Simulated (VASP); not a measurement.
# NbB2 (P6/mmm) in VASP: notebook

Runs on NbB2. Level: r2SCAN. Tasks: single point.

Everything below comes from runs of VASP 6.6.1. Logs are shortened: lines on timing, memory, paths and dates and some standing lists are left out, and cuts for length are marked.

## Step 1: The cell of the first run

Symmetry: P6/mmm, No. 191, hexagonal system. The conventional cell has a = 3.101 Å, b = 3.101 Å, c = 3.327 Å, α = 90.00°, β = 90.00°, γ = 120.00°. Nb (site symmetry 6/mmm) has 12 B at 2.44 Å and 6 Nb at 3.10 Å within 3.2 Å. B (site symmetry -6m2) has 3 B at 1.79 Å within 2.4 Å.

## Step 2: Single point, r2SCAN

POSCAR reads:

```
NbB2
1.0
    3.1009647310      0.0000000000      0.0000000000
   -1.5504823655      2.6855142333      0.0000000000
    0.0000000000      0.0000000000      3.3273406412
Nb B
1 2
Direct
    0.0000000000      0.0000000000      0.0000000000
    0.3333333333      0.6666666667      0.5000000000
    0.6666666667      0.3333333333      0.5000000000
```

INCAR.step1 reads:

```
PREC = Accurate ; ENCUT = 520
ISMEAR = -1 ; SIGMA = 0.1
LREAL = False ; LASPH = True
NELM = 60 ; NBANDS = 16
GGA = PE ; ALGO = Normal
EDIFF = 1E-4 ; LWAVE = True
LCHARG = False
```

INCAR.step2 reads:

```
PREC = Accurate ; ENCUT = 520
EDIFF = 1E-7 ; ISMEAR = -1
SIGMA = 0.1 ; LREAL = False
LASPH = True ; NELM = 60
ALGO = Normal ; ISIF = 2
LWAVE = False ; LCHARG = False
METAGGA = R2SCAN ; LMIXTAU = True
NBANDS = 16 ; ISTART = 1
```

KPOINTS reads:

```
regular mesh
0
Gamma
  12 12 10
```

Potentials or basis: VASP PAW PBE potentials, release 64 (Nb_sv, B).

The run is started by

```bash
$ cat potpaw_PBE.64/Nb_sv/POTCAR potpaw_PBE.64/B/POTCAR > POTCAR
$ cp INCAR.step1 INCAR
$ mpirun -np 1 vasp_std > vasp.out
$ cp INCAR.step2 INCAR
$ mpirun -np 1 vasp_std > vasp.out
```

OUTCAR:

```text
PREC = Accurate
   ENCUT = 520
   EDIFF = 1E-7
   ISMEAR = -1
   LREAL = False
   LASPH = True
   NELM = 60
   ISIF = 2
   METAGGA = R2SCAN
   ISTART = 1

 ion  position               nearest neighbor table
   1  0.000  0.000  0.000-   2 2.44   3 2.44   2 2.44   3 2.44   3 2.44   3 2.44   2 2.44   2 2.44
                             3 2.44   3 2.44   2 2.44   2 2.44
   2  0.333  0.667  0.500-   3 1.79   3 1.79   3 1.79   1 2.44   1 2.44   1 2.44   1 2.44   1 2.44
                             1 2.44
   3  0.667  0.333  0.500-   2 1.79   2 1.79   2 1.79   1 2.44   1 2.44   1 2.44   1 2.44   1 2.44
                             1 2.44

  LATTYP: Found a hexagonal cell.
 ALAT       =     3.1009647310
 C/A-ratio  =     1.0730017688

  Lattice vectors:

 A1 = (   3.1009647310,   0.0000000000,   0.0000000000)
 A2 = (  -1.5504823655,   2.6855142333,   0.0000000000)
 A3 = (   0.0000000000,   0.0000000000,   3.3273406412)

Analysis of symmetry for initial positions (statically):
=====================================================================
 Subroutine PRICEL returns:
 Original cell was already a primitive cell.

 Routine SETGRP: Setting up the symmetry group for a
 hexagonal supercell.

 Subroutine GETGRP returns: Found 24 space group operations
 (whereof 24 operations were pure point group operations)
 out of a pool of 24 trial point group operations.

The static configuration has the point symmetry D_6h.

Analysis of symmetry for dynamics (positions and initial velocities):
=====================================================================
 Subroutine PRICEL returns:
 Original cell was already a primitive cell.

 Routine SETGRP: Setting up the symmetry group for a
 hexagonal supercell.

 Subroutine GETGRP returns: Found 24 space group operations
 (whereof 24 operations were pure point group operations)
 out of a pool of 24 trial point group operations.

The dynamic configuration has the point symmetry D_6h.

 Subroutine INISYM returns: Found 24 space group operations
 (whereof 24 operations are pure point group operations),
 and found     1 'primitive' translations

----------------------------------------------------------------------------------------

                                     Primitive cell

  volume of cell :      27.7090

  direct lattice vectors                    reciprocal lattice vectors
     3.100964731  0.000000000  0.000000000     0.322480288  0.186184081  0.000000000
    -1.550482365  2.685514233  0.000000000     0.000000000  0.372368162  0.000000000
     0.000000000  0.000000000  3.327340641     0.000000000  0.000000000  0.300540314

  length of vectors
[... 89 lines left out ...]
   NFREE  =      0    steps in history (QN), initial steepest desc. (CG)
   ISIF   =      2    stress and relaxation
   ISYM   =      2    0-nonsym 1-usesym 2-fastsym
   POTIM  = 0.5000    time-step for ionic-motion
   TEBEG  =    0.0;   TEEND  =   0.0 temperature during run
   PSTRESS=    0.0 pullay stress
   NELECT =      19.0000    total number of electrons
   NUPDOWN=      -1.0000    fix difference up-down
   EMIN   =  10.00;   EMAX   =-10.00  energy-range for DOS
   EFERMI =   0.00;   METHOD = LEGACY
   ISMEAR =    -1;   SIGMA  =   0.10  broadening in eV -4-tet -1-fermi 0-gaus
   EFERMI_NEDOS =   21; number of points for ismear=-14 and -15
   IALGO  =     38    algorithm
   IMIX   =      4    mixing-type and parameters
     AMIX     =   0.40;   BMIX     =  1.00
     AMIX_MAG =   1.60;   BMIX_MAG =  1.00
  volume/ion in A,a.u.               =       9.24        62.33
  Fermi-wavevector in a.u.,A,eV,Ry     =   1.443618  2.728042 28.354975  2.084032
  Thomas-Fermi vector in A             =   2.562005
   LORBIT       =      0    0 simple, 1 ext, 2 COOP (PROOUT), +10 PAW based schemes
   METAGGA = R2SCAN    functional components
   LHFCALC =     F    Hartree Fock is set to
   AEXX    =    0.0000 exact exchange contribution
   IVDW    =     0    specifies the selected vdW correction
   LEPSILON=     F    determine dielectric tensor
   LRPA    =     F    only Hartree local field effects (RPA)
 non-spin polarized calculation
  energy-cutoff  :      520.00
  volume of cell :       27.71
 maximum number of plane-waves:       762
 NGX is ok and might be reduce to    24
   NGX = 11   NGY = 11   NGZ = 13

 number of electron      19.0000002 magnetization

 Free energy of the ion-electron system (eV)
  ---------------------------------------------------
  ext. energy  EPLUGINS =         0.00000000
  ---------------------------------------------------
  free energy    TOTEN  =       -41.81507034 eV

  energy without entropy =      -41.78499368  energy(sigma->0) =      -41.80003201

 E-fermi :  12.6403     XC(G=0): -14.1607

 val. band max:       12.6274408964   @ k =   0.2500   0.1667   0.0000
 cond. band min:      12.6538292466   @ k =   0.3333   0.3333   0.0000
 fundamental gap:      0.0263883502
 Fermi energy:        12.6403421357

 k-point     1 :       0.0000    0.0000    0.0000
  band No.  band energies     occupation
      1     -45.0648      2.00000
      2     -20.5365      2.00000
      3     -20.0636      2.00000
      4     -20.0636      2.00000
      5      -2.6251      2.00000
      6       8.1224      2.00000
[... 433 lines left out ...]
      3     -20.4642      2.00000
      4     -20.1969      2.00000
      5      -0.3781      2.00000
      6       4.2150      2.00000
[... 8 lines left out ...]
     15      19.5809      0.00000
     16      22.7765      0.00000

 [... further k-points ...]

------------------------ aborting loop because EDIFF is reached ----------------------------------------

  FORCE on cell =-STRESS in cart. coord.  units (eV):
  Direction    XX          YY          ZZ          XY          YZ          ZX
  --------------------------------------------------------------------------------------
  -------------------------------------------------------------------------------------
  Total       -0.0232673     -0.0232673     -0.0676480      0.0000000      0.0000000      0.0000000
  in kB       -1.3453517     -1.3453517     -3.9115059      0.0000000      0.0000000      0.0000000
  external PRESSURE =      -2.2007364 kB  Pullay stress =       0.0000000 kB

 VOLUME and BASIS-vectors are now :
 -----------------------------------------------------------------------------
  energy-cutoff  :      520.00
  volume of cell :       27.71
      direct lattice vectors                 reciprocal lattice vectors
     3.100964731  0.000000000  0.000000000     0.322480288  0.186184081  0.000000000
    -1.550482365  2.685514233  0.000000000     0.000000000  0.372368162  0.000000000
     0.000000000  0.000000000  3.327340641     0.000000000  0.000000000  0.300540314

 POSITION                                       TOTAL-FORCE (eV/Angst)
 -----------------------------------------------------------------------------------
      0.00000      0.00000      0.00000         0.000000     -0.000000      0.000000
     -0.00000      1.79034      1.66367        -0.000000      0.000000      0.000000
      1.55048      0.89517      1.66367         0.000000     -0.000000      0.000000
 -----------------------------------------------------------------------------------
    total drift:                               -0.000000      0.000000     -0.000000

  FREE ENERGIE OF THE ION-ELECTRON SYSTEM (eV)
  ---------------------------------------------------
  free  energy   TOTEN  =       -41.8150703409 eV

  energy  without entropy=      -41.7849936762  energy(sigma->0) =      -41.80003201
```

OUTCAR.step1:

```text
PREC = Accurate
   ENCUT = 520
   ISMEAR = -1
   LREAL = False
   LASPH = True
   NELM = 60
[... 683 lines left out ...]
      0.00000      0.00000      0.00000        -0.000000      0.000000      0.000000
     -0.00000      1.79034      1.66367         0.000000      0.000000      0.000000
      1.55048      0.89517      1.66367         0.000000     -0.000000     -0.000000
 -----------------------------------------------------------------------------------
    total drift:                               -0.000000      0.000000     -0.000000

  FREE ENERGIE OF THE ION-ELECTRON SYSTEM (eV)
  ---------------------------------------------------
  free  energy   TOTEN  =       -25.8445069321 eV

  energy  without entropy=      -25.8127466527  energy(sigma->0) =      -25.82862679
```

OSZICAR.step1:

```text
N       E                     dE             d eps       ncg     rms          rms(c)
DAV:   1     0.137237526617E+03    0.13724E+03   -0.99400E+03  3648   0.117E+03
DAV:   2    -0.234229536849E+02   -0.16066E+03   -0.15582E+03  4552   0.392E+02
DAV:   3    -0.290162044521E+02   -0.55933E+01   -0.54817E+01  5768   0.638E+01
DAV:   4    -0.292084330592E+02   -0.19223E+00   -0.19185E+00  4688   0.110E+01
DAV:   5    -0.292142606230E+02   -0.58276E-02   -0.58257E-02  5992   0.162E+00    0.117E+01
DAV:   6    -0.258181621200E+02    0.33961E+01   -0.13089E+01  5800   0.266E+01    0.280E+00
DAV:   7    -0.258443985031E+02   -0.26236E-01   -0.49755E-01  4424   0.603E+00    0.193E+00
DAV:   8    -0.258452017388E+02   -0.80324E-03   -0.59082E-02  6456   0.205E+00    0.280E-01
DAV:   9    -0.258445756158E+02    0.62612E-03   -0.68660E-03  5344   0.743E-01    0.135E-01
DAV:  10    -0.258445069321E+02    0.68684E-04   -0.55669E-04  4728   0.226E-01
   1 F= -.25844507E+02 E0= -.25828627E+02  d E =-.317603E-01
```

It took 2 min on 1 thread of Intel Xeon Platinum 8488C (Sapphire Rapids), shared host; peak memory 0.18 GiB.

What came out:

```
Free energy : -41.8151 eV
Pressure    : -0.2 GPa
```

Stress tensor (GPa, compression positive):
```
-0.13  0.00  0.00
 0.00 -0.13  0.00
 0.00  0.00 -0.39
```

Caveat: the PAW data sets were made with another functional, which shifts forces and pressure a little.

## Step 3: Single point, r2SCAN

POSCAR reads:

```
NbB2
1.0
    3.1009647286      0.0000000029      0.0000000000
   -1.5504823668      2.6855142298      0.0000000000
    0.0000000000      0.0000000000      3.3273406400
Nb B
1 2
Direct
    0.0000000000      0.0000000000      0.0000000000
    0.3333333333      0.6666666667      0.5000000000
    0.6666666667      0.3333333333      0.5000000000
```

INCAR.step1 reads:

```
SYSTEM = NbB2
PREC = Accurate
ENCUT = 520
ISMEAR = -1
SIGMA = 0.1
LREAL = .False.
LASPH = .True.
NELM = 80
NBANDS = 16
GGA = PE
ALGO = Normal
EDIFF = 1E-4
LWAVE = .True.
LCHARG = .False.
```

INCAR.step2 reads:

```
SYSTEM = NbB2
PREC = Accurate
ENCUT = 520
EDIFF = 1E-6
ISMEAR = -1
SIGMA = 0.1
LREAL = .False.
LASPH = .True.
NELM = 80
ALGO = Normal
ISIF = 2
LWAVE = .False.
LCHARG = .False.
METAGGA = R2SCAN
LMIXTAU = .True.
NBANDS = 16
ISTART = 1
```

KPOINTS reads:

```
regular mesh
0
Gamma
  12 12 10
  0 0 0
```

Potentials or basis: VASP PAW PBE potentials, release 64 (Nb_sv, B).

The run is started by

```bash
$ cat potpaw_PBE.64/Nb_sv/POTCAR potpaw_PBE.64/B/POTCAR > POTCAR
$ cp INCAR.step1 INCAR
$ mpirun -np 1 vasp_std > vasp.out
$ cp INCAR.step2 INCAR
$ mpirun -np 1 vasp_std > vasp.out
```

Run time: 1.7 min. Hardware: 1 thread of Intel Xeon Platinum 8488C (Sapphire Rapids), shared host; peak memory 0.18 GiB.

The run converged. Its results:

- Free energy: -41.8151 eV
- Pressure: -0.2 GPa

Stress tensor (GPa, compression positive):
```
-0.14  0.00  0.00
 0.00 -0.14  0.00
 0.00  0.00 -0.39
```

Levels at points of the mesh, in eV from the Fermi level:
```tsv
k point	band 6	band 7	band 8	band 9	band 10	band 11	band 12	band 13
(0.00, 0.00, 0.00)	-4.52	-4.52	-4.45	-3.46	1.30	1.30	3.28	3.28
(0.50, 0.00, 0.00)	-10.59	-5.53	-4.64	-4.52	0.31	1.76	2.68	3.32
(0.00, 0.00, 0.50)	-9.12	-2.07	-2.07	-1.84	-1.84	-1.22	-1.22	0.67
(0.50, 0.00, 0.50)	-8.79	-6.58	-6.13	-3.74	2.23	3.05	3.62	5.18
```

Caveat: the PAW data sets were made with another functional, which shifts forces and pressure a little.

## Step 4: Single point, r2SCAN

This run uses another cell than the first one, of 9.42 Å³/atom, 1.020 times its volume.

POSCAR reads:

```
NbB2
1.0
    3.1215015175      0.0000000000      0.0000000000
   -1.5607507588      2.7032996121      0.0000000000
    0.0000000000      0.0000000000      3.3493766500
Nb B
1 2
Direct
    0.0000000000      0.0000000000      0.0000000000
    0.3333333333      0.6666666667      0.5000000000
    0.6666666667      0.3333333333      0.5000000000
```

INCAR.step1 reads:

```
PREC     = Accurate       # precision mode
ENCUT    = 520            # plane-wave cutoff, eV
ISMEAR   = -1             # smearing method
SIGMA    = 0.1            # smearing width, eV
LREAL    = F              # projectors in reciprocal space
LASPH    = T              # aspherical terms in the spheres
NELM     = 100            # most SCF steps
NBANDS   = 16             # bands
GGA      = PE             # functional
ALGO     = Normal         # electronic algorithm
EDIFF    = 1E-4           # SCF threshold, eV
LWAVE    = T              # write WAVECAR
LCHARG   = F              # write CHGCAR
```

INCAR.step2 reads:

```
PREC     = Accurate       # precision mode
ENCUT    = 520            # plane-wave cutoff, eV
EDIFF    = 1E-6           # SCF threshold, eV
ISMEAR   = -1             # smearing method
SIGMA    = 0.1            # smearing width, eV
LREAL    = F              # projectors in reciprocal space
LASPH    = T              # aspherical terms in the spheres
NELM     = 100            # most SCF steps
ALGO     = Normal         # electronic algorithm
ISIF     = 2              # what is computed and relaxed
LWAVE    = F              # write WAVECAR
LCHARG   = F              # write CHGCAR
METAGGA  = R2SCAN         # meta-GGA
LMIXTAU  = T            
NBANDS   = 16             # bands
ISTART   = 1
```

KPOINTS reads:

```
Automatic mesh
0
Gamma
  12 12 10
```

The run is started by

```bash
$ cat potpaw_PBE.64/Nb_sv/POTCAR potpaw_PBE.64/B/POTCAR > POTCAR
$ cp INCAR.step1 INCAR
$ mpirun -np 1 vasp_std > vasp.out
$ cp INCAR.step2 INCAR
$ mpirun -np 1 vasp_std > vasp.out
```

Run time: 88 s. Hardware: 1 thread of Intel Xeon Platinum 8488C (Sapphire Rapids), shared host; peak memory 0.18 GiB.

Results (log left out):

```
Free energy : -41.8047 eV
Pressure    : -5.9 GPa
```

Stress tensor (GPa, compression positive):
```
-5.98  0.00  0.00
 0.00 -5.98  0.00
 0.00  0.00 -5.60
```

Levels at points of the mesh, in eV from the Fermi level:
| k point | band 7 | band 8 | band 9 | band 10 | band 11 | band 12 |
| --- | --- | --- | --- | --- | --- | --- |
| (0.00, 0.00, 0.00) | -4.43 | -4.35 | -3.44 | 1.26 | 1.26 | 3.20 |
| (0.50, 0.00, 0.00) | -5.42 | -4.54 | -4.46 | 0.30 | 1.75 | 2.60 |
| (0.00, 0.00, 0.50) | -2.03 | -2.03 | -1.80 | -1.80 | -1.19 | -1.19 |
| (0.50, 0.00, 0.50) | -6.47 | -6.01 | -3.74 | 2.16 | 2.96 | 3.54 |

Caveat: the PAW data sets were made with another functional, which shifts forces and pressure a little.

## Step 5: Single point, r2SCAN

This run uses another cell than the first one, of 9.61 Å³/atom, 1.040 times its volume.

POSCAR reads:

```
NbB2
1.0
    3.1417715793      0.0000000000      0.0000000000
   -1.5708857897      2.7208540006      0.0000000000
    0.0000000000      0.0000000000      3.3711264600
Nb B
1 2
Direct
    0.0000000000      0.0000000000      0.0000000000
    0.3333333333      0.6666666667      0.5000000000
    0.6666666667      0.3333333333      0.5000000000
```

INCAR.step1 reads:

```
PREC = Accurate ; ENCUT = 520
ISMEAR = -1 ; SIGMA = 0.1
LREAL = False ; LASPH = True
NELM = 100 ; NBANDS = 16
GGA = PE ; ALGO = Normal
EDIFF = 1E-4 ; LWAVE = True
LCHARG = False
```

INCAR.step2 reads:

```
PREC = Accurate ; ENCUT = 520
EDIFF = 1E-7 ; ISMEAR = -1
SIGMA = 0.1 ; LREAL = False
LASPH = True ; NELM = 100
ALGO = Normal ; ISIF = 2
LWAVE = False ; LCHARG = False
METAGGA = R2SCAN ; LMIXTAU = True
NBANDS = 16 ; ISTART = 1
```

KPOINTS reads:

```
regular mesh
0
Gamma
  12 12 10
```

The run is started by

```bash
$ cat potpaw_PBE.64/Nb_sv/POTCAR potpaw_PBE.64/B/POTCAR > POTCAR
$ cp INCAR.step1 INCAR
$ mpirun -np 1 vasp_std > vasp.out
$ cp INCAR.step2 INCAR
$ mpirun -np 1 vasp_std > vasp.out
```

Run time: 1.8 min. Hardware: 1 thread of Intel Xeon Platinum 8488C (Sapphire Rapids), shared host; peak memory 0.19 GiB.

Results (log left out):

| Quantity | Value |
| --- | --- |
| Free energy | -41.7758 eV |
| Pressure | -11.0 GPa |

Stress tensor (GPa, compression positive):
```
-11.29   0.00   0.00
  0.00 -11.29   0.00
  0.00   0.00 -10.29
```

Levels at points of the mesh, in eV from the Fermi level:
```csv
k point,band 6,band 7,band 8,band 9,band 10,band 11,band 12,band 13
"(0.00, 0.00, 0.00)",-4.35,-4.35,-4.25,-3.41,1.21,1.21,3.13,3.13
"(0.50, 0.00, 0.00)",-10.49,-5.32,-4.44,-4.40,0.29,1.75,2.52,3.12
"(0.00, 0.00, 0.50)",-8.91,-1.99,-1.99,-1.76,-1.76,-1.16,-1.16,0.62
"(0.50, 0.00, 0.50)",-8.67,-6.36,-5.90,-3.73,2.09,2.87,3.46,4.85
```

Caveat: the PAW data sets were made with another functional, which shifts forces and pressure a little.

[end of part 1 of 2]
